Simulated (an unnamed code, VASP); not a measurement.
**TaC in two plane-wave programs**

Aim: how closely do two programs agree when they are given the same cell, functional and k mesh? The cell is taken from a series of runs on this material, whose earlier steps may have relaxed, scaled, displaced or heated it; both programs get it as it stands.

Calculated with the unnamed code; plane waves, with VASP 6.6.1 beside it; LDA.

### Step 1. Starting point

Symmetry: Fm-3m, No. 225, cubic system. Conventional cell: a = 4.414 Å, b = 4.414 Å, c = 4.414 Å, α = 90.00°, β = 90.00°, γ = 90.00°. Nearest to Ta lie 6 C at 2.21 Å. C has 6 Ta at 2.21 Å nearest. Farther neighbours are not listed.

### Step 2. The unnamed code: relaxation of cell and atoms, LDA

The unnamed code runs on its PAW soft_1 files.

The relaxed volume is the usual yardstick between codes: in a stiff, nearly cubic crystal its relative difference is about their pressure difference at one cell divided by the bulk modulus.

Input file input.yaml:

```yaml
crystal:
  lattice:
    - [0.0, 2.2070045026, 2.2070045026]
    - [2.2070045026, 0.0, 2.2070045026]
    - [2.2070045026, 2.2070045026, 0.0]
  atoms:
    - { symbol: Ta, position: [0.0, 0.0, 0.0] }
    - { symbol: C, position: [0.5, 0.5, 0.5] }
kpoints:
  mp_grid: { grid: [16, 16, 16] }
hamiltonian:
  xc: lda
  pseudopotentials: { kind: paw, paw: { folder: soft_1 }, xc_functional: pbe }
scf:
  occupations: { method: methfessel_paxton, width: 0.2 }
  lower_state_search: "off"
output:
  forces: true
  stress: true
  eigenvalues: true
relax:
  adjacent_minimum: "off"
  f_tol: 0.001
  max_steps: 60
  cell: { stress_tol: 0.01 }
```

Run with:

```console
dft run input.yaml --threads 8 --pin off --max-ram 16384MiB --backend cpu --events-out ev --progress --plain --runs-dir out
```

Numbers of over 12 decimals in the logs are rounded to 6 here.

Log:

```text
Engine: dft, aarch64-unknown-linux-gnu
Pseudopotentials: kind: paw
Pseudopotential: Ta, paw, valence charge 13, recommended cutoff 420 eV (normal), soft_1/Ta.paw
Pseudopotential: C, paw, valence charge 4, recommended cutoff 420 eV (normal), soft_1/C.paw
Functional definition: SPW92
  exchange = slater_x
  correlation = pw_c
Crystal: 2 atoms, lattice volume = 21.500 Å³
Basis set: ecut = 420 eV, 411 PW (Γ)
Bands: 13, of which v1, the nominal top of the filled ones, is band 9 counted from 1 (8 counted from 0)
Symmetry: 48 space group operations
Space group: Fm-3m (ITA 225), of the structure as read, at distance tolerance 2.8e-5 Å
k-points: 145 of 4096
Non-local potential: Ta, projectors of the file, l = 0: 3, l = 1: 2, l = 2: 2, l = 3: 1
Non-local potential: C, projectors of the file, l = 0: 2, l = 1: 2, l = 2: 1
PAW form: soft (Blöchl's): semilocal exchange-correlation on the pseudo side does not see the compensation charge
PAW frozen core: Ta, regenerated for the run's functional, and the local potential with it (the file was generated under x = pbe(κ = 0.804, μ = 0.219515), c = pbe(β = 0.066725))
PAW frozen core: C, regenerated for the run's functional, and the local potential with it (the file was generated under x = pbe(κ = 0.804, μ = 0.219515), c = pbe(β = 0.066725))
PAW one-centre angular grid: Ta, 590 points (default); XC on 64 Gauss nodes
PAW one-centre angular grid: C, 110 points (default); XC on 64 Gauss nodes
Initial density: superposition of atomic densities (chi_scale 0.1, normalization cell, long waves kept (reshape's long-wave potential 0.00 eV rms))
Initial wavefunctions: pseudopotential atomic-orbital guess
Functional: x = slater, c = lda
SCF iter   1: F=—  HF=-9928.646926 eV  |F-HF|=—  |Δ(HF+E_count)|=         —  Δρ=1.09e-1  dr2=3.54e0  ethr=3.10e-3  ⟨swp⟩=5.0  Hψ=9267  notcnv=0
preconditioner: auto → none  [metal: Δε(μ)=0.023 eV  Ē_g=11.221 eV  σ=0.200 eV  W_gap=0.10  n_scr=8 (ndim 8)  ℏωp=24.0 eV  f_vac=0.000  D(μ)=0.68/eV (n_scr^D=0)  sad-step TF]
SCF iter   2: F=—  HF=-9928.174574 eV  |F-HF|=—  |Δ(HF+E_count)|=   4.72e-1  S|Δr|=    0.00e0  Δρ=7.44e-2  dr2=1.67e0  ethr=3.10e-3  ⟨swp⟩=1.9  Hψ=3331  notcnv=0  defer=36
SCF iter   3: F=—  HF=-9927.733114 eV  |F-HF|=—  |Δ(HF+E_count)|=   4.41e-1  S|Δr|=    0.00e0  Δρ=4.08e-3  dr2=1.94e-3  ethr=3.10e-3  ⟨swp⟩=2.1  Hψ=3137  notcnv=0  defer=36
SCF iter   4: F=—  HF=-9927.733733 eV  |F-HF|=—  |Δ(HF+E_count)|=   6.19e-4  S|Δr|=    0.00e0  Δρ=7.41e-4  dr2=4.54e-5  ethr=1.14e-5  ⟨swp⟩=2.6  Hψ=4170  notcnv=0  defer=35
SCF iter   5: F=—  HF=-9927.733790 eV  |F-HF|=—  |Δ(HF+E_count)|=   5.73e-5  S|Δr|=    0.00e0  Δρ=7.17e-5  dr2=6.35e-7  ethr=2.67e-7  ⟨swp⟩=2.1  Hψ=2382  notcnv=0  defer=35
SCF iter   6: F=-9927.733790 eV  HF=-9927.733790 eV  |F-HF|=1.57e-8  |Δ(HF+E_count)|=   2.13e-7  S|Δr|=    0.00e0  Δρ=1.04e-5  dr2=2.13e-8  ethr=5.88e-10  ⟨swp⟩=7.1  Hψ=9135  notcnv=0
SCF 1 converged in 6 iterations: F = -9927.733790 eV  dr2 = 2.13e-8
  greatest PAW one-centre occupation: 0.999 electrons in one spin orbital (limit 2), on the Ta atom at site 0 (counted from 0), in its partial waves of l = 0
relax step   1: F+E_penalty+E_count = -9927.73379002 eV  Δ(F+E_penalty+E_count) = +0.000e0 eV  max|allowed force component| = 7.363e-30 eV/Å  Δτ_max = 0.0000 Å  P = -0.060 GPa  Ω = 21.500 Å³  (6 SCF iters, dr2 threshold 1.00e-7 eV, accepted)
[...]
relax step   2: F+E_penalty+E_count = -9927.73379789 eV  Δ(F+E_penalty+E_count) = -7.878e-6 eV  max|allowed force component| = 2.498e-30 eV/Å  Δτ_max = 0.0000 Å  P = +0.033 GPa  Ω = 21.495 Å³  energy of the carried Pulay correction = +7.434e-6 eV  (3 SCF iters, dr2 threshold 8.87e-9 eV, accepted)
[...]
relax step   3: F+E_penalty+E_count = -9927.73379544 eV  Δ(F+E_penalty+E_count) = +2.449e-6 eV  max|allowed force component| = 2.038e-30 eV/Å  Δτ_max = 0.0000 Å  P = +0.000 GPa  Ω = 21.497 Å³  energy of the carried Pulay correction = +4.781e-6 eV  (3 SCF iters, dr2 threshold 2.73e-9 eV, accepted)
[...]
relax step   4: F+E_penalty+E_count = -9927.73379544 eV  Δ(F+E_penalty+E_count) = -3.092e-11 eV  max|allowed force component| = 2.695e-30 eV/Å  Δτ_max = 0.0000 Å  P = +0.000 GPa  Ω = 21.497 Å³  stress off target by 1.11e-4 GPa  SCF on the basis re-selected at this cell (its energy is not comparable with the rows above)  (4 SCF iters)
basis re-selected at this cell: Δ(F+E_penalty+E_count) = -3.092e-11 eV, ΔP = -0.000 GPa vs the last step (what re-selecting the basis moved, of the pressure what is left beyond the Pulay correction that the steps carried, after the strain that the cell walked since its last selection, with what the two solves' SCF thresholds leave and, on support functions, any second-order correction that the steps lacked; it is no  [...]
SCF converged after 4 iterations
Stability not checked: this state was not tested for a lower state beside it, because cold or Methfessel-Paxton smearing, or corrected tetrahedra, fill the levels in a way that the test cannot read (fill_not_monotonic; see scf.lower_state_search)
Free energy (F): -9927.733795 eV
Harris-Foulkes:  -9927.733795 eV  (|F-HF|=1.82e-12)
Internal energy: -9927.736556 eV  (E = F + TS)
E sigma→0 (E₀):  -9927.734486 eV
Entropy (-TS):   0.002760 eV (1.380 meV/atom)
Fermi energy:    20.123755 eV
--- Per-component energies (eV) ---
  E_band       = -61.103216
  E_kinetic    = 482.751902
  E_local      = -535.144722  (includes V_loc(G=0)·N_el)
  E_nonlocal   = 18.794237
  E_hartree    = 191.567601
  E_xc         = -367.244842
  E_vxc        = -294.447192  (∫ρ·V_xc dr)
  E_paw        = -8150.314065  (= ΣΔE_a)
  E_vpaw       = -116.192761  (= ΣTr[D̂ρ^β])
  E_aug_tail   = 0.000121  (compensation charges beyond the density's cutoff)
  E_ewald      = -1568.468618
  E_core_change = 0.321830  (= ΣΔE_core)
  E_smearing   = 0.002760  (= −TS)
  E_closure    = 0.000000  (closes the sum)
  Σ components = -9927.733795   (vs F -9927.733795, Δ=0.00e0)
--- Forces (eV/Å), atoms counted from 1 ---
  atom   1  Ta    -0.00000000    -0.00000000    -0.00000000
  atom   2  C      0.00000000     0.00000000     0.00000000
  max |Σ_I F_I| component: 3.55e-30 eV/Å
--- Stress (GPa, compression-positive) ---
        0.000111      -0.000000      -0.000000
       -0.000000       0.000111       0.000000
       -0.000000      -0.000000       0.000111
  P = ⅓ Tr σ = 0.0001 GPa (0.001 kbar)
--- Band table (eV; the first three rows and the last of 145) ---
  k-point 0: bands = [... 5 lower, 18.7531, 18.7531, 18.7531, 19.6849, 19.6849, 19.6849, 20.8355, 20.8355]
  k-point 1: bands = [... 5 lower, 18.1634, 18.5144, 18.5144, 19.2853, 19.2853, 20.0473, 21.6999, 21.6999]
  k-point 2: bands = [... 5 lower, 17.1363, 17.6392, 17.6392, 19.4451, 19.4451, 20.4795, 23.0826, 23.0826]
  k-point 144: bands = [... 5 lower, 14.7728, 15.1528, 15.1528, 21.8173, 21.8173, 24.4136, 25.3304, 26.9110]
--- Relaxed structure (3 steps of the walk, 3 accepted, 1 SCFs on fresh bases) ---
  F+E_penalty+E_count = -9927.73379544 eV   max|allowed force component| = 2.695e-30 eV/Å   (the final SCF, on the basis selected at the relaxed cell)
  cell:  # Å, volume = 21.4965 Å³
    - [0, 2.206884, 2.206884]
    - [2.206884, 0, 2.206884]
    - [2.206884, 2.206884, 0]
  atoms:
    - { symbol: Ta, position: [0, 0, 0] }
    - { symbol: C, position: [0.5, 0.5, 0.5] }
```

Wall time 1.4 s (8 threads of Arm Neoverse V2, shared host); peak memory 0.35 GiB.

The column dr2 measures how far the density is from self-consistency, as an energy; F and HF (Harris–Foulkes) agree once it is small.

### Step 3. VASP: relaxation of cell and atoms, LDA

The same cell, functional (in two slightly different forms), mesh and smearing now go to VASP, with its own data sets.

Lines of VASP's logs that name or quote its potential files are left out.

Input file INCAR:

```
SYSTEM = TaC
PREC = Accurate
ENCUT = 600
EDIFF = 1E-07
NELM = 120
ISMEAR = 1
SIGMA = 0.2
LREAL = .FALSE.
ALGO = Normal
GGA = CA
NBANDS = 13
LASPH = .TRUE.
LORBIT = 11
LWAVE = .FALSE.
LCHARG = .FALSE.
ISIF = 3
IBRION = 2
NSW = 80
EDIFFG = -0.005
GGA_COMPAT = .FALSE.
NELMIN = 4
```

Input file POSCAR:

```
TaC
1.0
    0.0000000000      2.2070050000      2.2070050000
    2.2070050000      0.0000000000      2.2070050000
    2.2070050000      2.2070050000      0.0000000000
Ta C
1 1
Direct
    0.0000000000      0.0000000000      0.0000000000
    0.5000000000      0.5000000000      0.5000000000
```

Input file KPOINTS:

```
Automatic mesh
0
Gamma
16 16 16
0 0 0
```

The projector-augmented-wave data sets are Ta_pv and C (LDA family, release 64).

Run with:

```console
mpirun -np 1 vasp_std
```

Log:

```text
[banner, memory and clock lines left out]
running    1 mpi-ranks, on    1 nodes
 distrk:  each k-point on    1 cores,    1 groups
 distr:  one band on    1 cores,    1 groups

 POSCAR found type information on POSCAR TaC
 POSCAR found :  2 types and       2 ions
 LDA part: xc-table for (Slater(with rela. corr.)+CA(PZ))
 , standard interpolation
 POSCAR, INCAR and KPOINTS ok, starting setup
 FFT: planning ... GRIDC
 FFT: planning ... GRID_SOFT
 FFT: planning ... GRID
 WAVECAR not read
 entering main loop
       N       E                     dE             d eps       ncg     rms          rms(c)
DAV:   1     0.873190794436E+02    0.87319E+02   -0.87574E+03  3786   0.127E+03
DAV:   2    -0.246748237027E+02   -0.11199E+03   -0.10660E+03  4575   0.318E+02
DAV:   3    -0.277621688206E+02   -0.30873E+01   -0.30423E+01  4640   0.469E+01
DAV:   4    -0.277858682676E+02   -0.23699E-01   -0.23689E-01  4188   0.443E+00
DAV:   5    -0.277860317486E+02   -0.16348E-03   -0.16348E-03  4611   0.338E-01    0.257E+01
DAV:   6    -0.243778722012E+02    0.34082E+01   -0.93125E+00  4350   0.272E+01    0.949E+00
DAV:   7    -0.243311054523E+02    0.46767E-01   -0.44399E-01  4400   0.526E+00    0.612E+00
DAV:   8    -0.242991035298E+02    0.32002E-01   -0.10936E-01  4450   0.233E+00    0.106E+00
DAV:   9    -0.242937371646E+02    0.53664E-02   -0.13938E-02  4330   0.726E-01    0.113E-01
DAV:  10    -0.242937088712E+02    0.28293E-04   -0.70651E-04  4610   0.320E-01    0.428E-02
DAV:  11    -0.242936609532E+02    0.47918E-04   -0.84290E-05  4470   0.801E-02    0.825E-03
DAV:  12    -0.242936612798E+02   -0.32653E-06   -0.10601E-05  4460   0.277E-02    0.496E-03
DAV:  13    -0.242936611814E+02    0.98407E-07   -0.10790E-07  3758   0.323E-03
   1 F= -.24293661E+02 E0= -.24294523E+02  d E =-.242937E+02
 curvature:   0.00 expect dE= 0.000E+00 dE for cont linesearch  0.000E+00
 trial: gam= 0.00000 g(F)=  0.731E-63 g(S)=  0.361E-02 ort = 0.000E+00 (trialstep = 0.100E+01)
 search vector abs. value=  0.361E-02
 bond charge predicted
       N       E                     dE             d eps       ncg     rms          rms(c)
DAV:   1    -0.243069350249E+02   -0.13274E-01   -0.52157E-01  3790   0.919E+00    0.146E+00
DAV:   2    -0.242943217981E+02    0.12613E-01   -0.17064E-02  4505   0.159E+00    0.503E-01
DAV:   3    -0.242912207862E+02    0.31010E-02   -0.54701E-03  4410   0.716E-01    0.962E-02
DAV:   4    -0.242910024952E+02    0.21829E-03   -0.57780E-04  4630   0.280E-01    0.730E-02
DAV:   5    -0.242910126085E+02   -0.10113E-04   -0.39465E-05  5058   0.572E-02    0.943E-03
DAV:   6    -0.242910121148E+02    0.49372E-06   -0.21926E-06  4365   0.118E-02    0.512E-03
DAV:   7    -0.242910121844E+02   -0.69600E-07   -0.94420E-08  3281   0.297E-03
   2 F= -.24291012E+02 E0= -.24291919E+02  d E =0.264900E-02
 trial-energy change:    0.002649  1 .order    0.002628   -0.003606    0.008861
 step:   0.2871(harm=  0.2892)  dis= 0.00000  next Energy=   -24.294178 (dE=-0.517E-03)
 bond charge predicted
       N       E                     dE             d eps       ncg     rms          rms(c)
DAV:   1    -0.243022344042E+02   -0.11222E-01   -0.26202E-01  3790   0.646E+00    0.104E+00
DAV:   2    -0.242958740635E+02    0.63603E-02   -0.84988E-03  4510   0.113E+00    0.361E-01
DAV:   3    -0.242942699050E+02    0.16042E-02   -0.28255E-03  4380   0.530E-01    0.618E-02
DAV:   4    -0.242941729789E+02    0.96926E-04   -0.25752E-04  4640   0.186E-01    0.534E-02
DAV:   5    -0.242941776914E+02   -0.47125E-05   -0.18266E-05  5078   0.388E-02    0.626E-03
DAV:   6    -0.242941775663E+02    0.12506E-06   -0.88852E-07  4335   0.803E-03    0.347E-03
DAV:   7    -0.242941775952E+02   -0.28869E-07   -0.29342E-08  2705   0.176E-03
   3 F= -.24294178E+02 E0= -.24295053E+02  d E =-.516414E-03
 curvature:  -0.14 expect dE=-0.704E-08 dE for cont linesearch -0.704E-08
 trial: gam= 0.00000 g(F)=  0.608E-61 g(S)=  0.487E-07 ort =-0.132E-04 (trialstep = 0.857E+00)
 search vector abs. value=  0.488E-07
 reached required accuracy - stopping structural energy minimisation
```

Hardware: 1 MPI rank of Intel Xeon Platinum 8488C (Sapphire Rapids), shared host.

From OUTCAR (step 3):

```text
ion  position               nearest neighbor table
   1  0.000  0.000  0.000-   2 2.21   2 2.21   2 2.21   2 2.21   2 2.21   2 2.21
   2  0.500  0.500  0.500-   1 2.21   1 2.21   1 2.21   1 2.21   1 2.21   1 2.21

  LATTYP: Found a face centered cubic cell.
 ALAT       =     4.4140100000

 Subroutine GETGRP returns: Found 48 space group operations
 (whereof 48 operations were pure point group operations)

The static configuration has the point symmetry O_h .

 Found    145 irreducible k-points:

   k-points           NKPTS =    145   k-points in BZ     NKDIM =    145   number of bands    NBANDS=     13

   dimension x,y,z NGX =    28 NGY =   28 NGZ =   28
   dimension x,y,z NGXF=    56 NGYF=   56 NGZF=   56

   ENCUT  =  600.0 eV  44.10 Ry    6.64 a.u.   6.23  6.23  6.23*2*pi/ulx,y,z

   NELECT =      15.0000    total number of electrons

 k-points in reciprocal lattice and weights: Automatic mesh
   0.00000000  0.00000000  0.00000000       0.000
   0.06250000  0.00000000  0.00000000       0.002
   0.12500000  0.00000000  0.00000000       0.002
   0.18750000  0.00000000  0.00000000       0.002
   0.25000000  0.00000000  0.00000000       0.002
   0.31250000  0.00000000  0.00000000       0.002
   0.37500000  0.00000000  0.00000000       0.002
   0.43750000  0.00000000  0.00000000       0.002
   0.50000000  0.00000000  0.00000000       0.001
[...]
-0.31250000  0.50000000  0.18750000       0.003
  -0.25000000  0.50000000  0.25000000       0.001

 average (electrostatic) potential at core
       1 -35.3111       2 -50.6613

 E-fermi :   8.5071

 k-point     1 :       0.0000    0.0000    0.0000
  band No.  band energies     occupation
    ...
      6       7.1299      2.00000
      7       7.1299      2.00000
      8       8.1005      2.01434
      9       8.1005      2.01434
     10       8.1005      2.01434
     11       9.1922     -0.00001
     12       9.1922     -0.00001
     13      15.5752      0.00000

 k-point     2 :       0.0625    0.0000    0.0000
  band No.  band energies     occupation
    ...
      6       6.9026      2.00000
      7       6.9026      2.00000
      8       7.6733      2.00000
      9       7.6733      2.00000
     10       8.4511      1.45394
     11      10.0725     -0.00000
     12      10.0725     -0.00000
     13      15.7803      0.00000

 k-point     3 :       0.1250    0.0000    0.0000
  band No.  band energies     occupation
    ...
      5       5.5334      2.00000
      6       6.0346      2.00000
      7       6.0346      2.00000
      8       7.8215      2.00001
      9       7.8215      2.00001
     10       8.8780     -0.02485
     11      11.4586     -0.00000
     12      11.4586     -0.00000
     13      16.3171      0.00000

  Total       -0.0008200     -0.0008200     -0.0008200     -0.0000000      0.0000000      0.0000000
  in kB       -0.0608209     -0.0608209     -0.0608209     -0.0000000      0.0000000      0.0000000
  external PRESSURE =      -0.0608209 kB  Pullay stress =       0.0000000 kB

  energy-cutoff  :      600.00
  volume of cell :       21.60
      direct lattice vectors                 reciprocal lattice vectors
     0.000000000  2.210417110  2.210417110    -0.226201651  0.226201651  0.226201651
     2.210417110  0.000000000  2.210417110     0.226201651 -0.226201651  0.226201651
     2.210417110  2.210417110  0.000000000     0.226201651  0.226201651 -0.226201651

 POSITION                                       TOTAL-FORCE (eV/Angst)
 -----------------------------------------------------------------------------------
      0.00000      0.00000      0.00000         0.000000     -0.000000      0.000000
      2.21042      2.21042      2.21042        -0.000000      0.000000     -0.000000
 -----------------------------------------------------------------------------------
    total drift:                                0.000000      0.000000      0.000000

  FREE ENERGIE OF THE ION-ELECTRON SYSTEM (eV)
  ---------------------------------------------------
  free  energy   TOTEN  =       -24.2941775952 eV

  energy  without entropy=      -24.2968034568  energy(sigma->0) =      -24.29505288

 reached required accuracy - stopping structural energy minimisation

 total charge
# of ion       s       p       d       tot
------------------------------------------
    1        0.308   6.287   2.451   9.045
    2        0.858   1.602   0.000   2.460
--------------------------------------------------
tot          1.166   7.889   2.451  11.505

[... 3 further parts left out ...]
```

### Step 4. Differences

Known differences besides the potentials themselves: the two LDA forms differ slightly; the data sets hold 17 valence electrons in the unnamed code (on its PAW soft_1 files) and 15 in VASP; the cutoff is 420 eV in the unnamed code and 600 eV in VASP; VASP's log shows a relativistic correction to its local exchange, the unnamed code's none; the unnamed code adds a Pulay correction to the stress that steers its cell, VASP none. Total energies have different zeros and are not compared.

Both answers:

| quantity | unnamed code | VASP | difference |
| --- | --- | --- | --- |
| volume (Å³) | 21.50 | 21.60 | -0.48 % |
| edge a after relaxation, in the typed setting (Å) | 3.121 | 3.126 | -0.16 % |

### Step 5. What came out

```
difference in volume (relaxation of cell and atoms, LDA) : -0.48 %
```

In words: The difference in volume is -0.48 % (relaxation of cell and atoms, LDA), within the 1.2 % picked in this series as the mark of a large difference, as far as the stopping tolerances let one tell. The data sets hold unlike numbers of valence electrons (17 in the unnamed code and 15 in VASP), so part of the differences may come from the potentials. How closely two codes agree says nothing of how well the functional describes the real material.

[Lines on the potential files, build, host, timing and source positions are cut from VASP's logs without a mark.]

[Logs are printed without paths, hosts, clocks, repeated set-up lines and the standing remarks that a program may print on its own settings, such as how far it seeks lower states.]

[Hosts, paths, dates, database ids (printed as entryN), source tags and the programs' standing remarks are cut or masked in the printed files.]

[VASP runs that did not converge can be left out without a line of their own.]
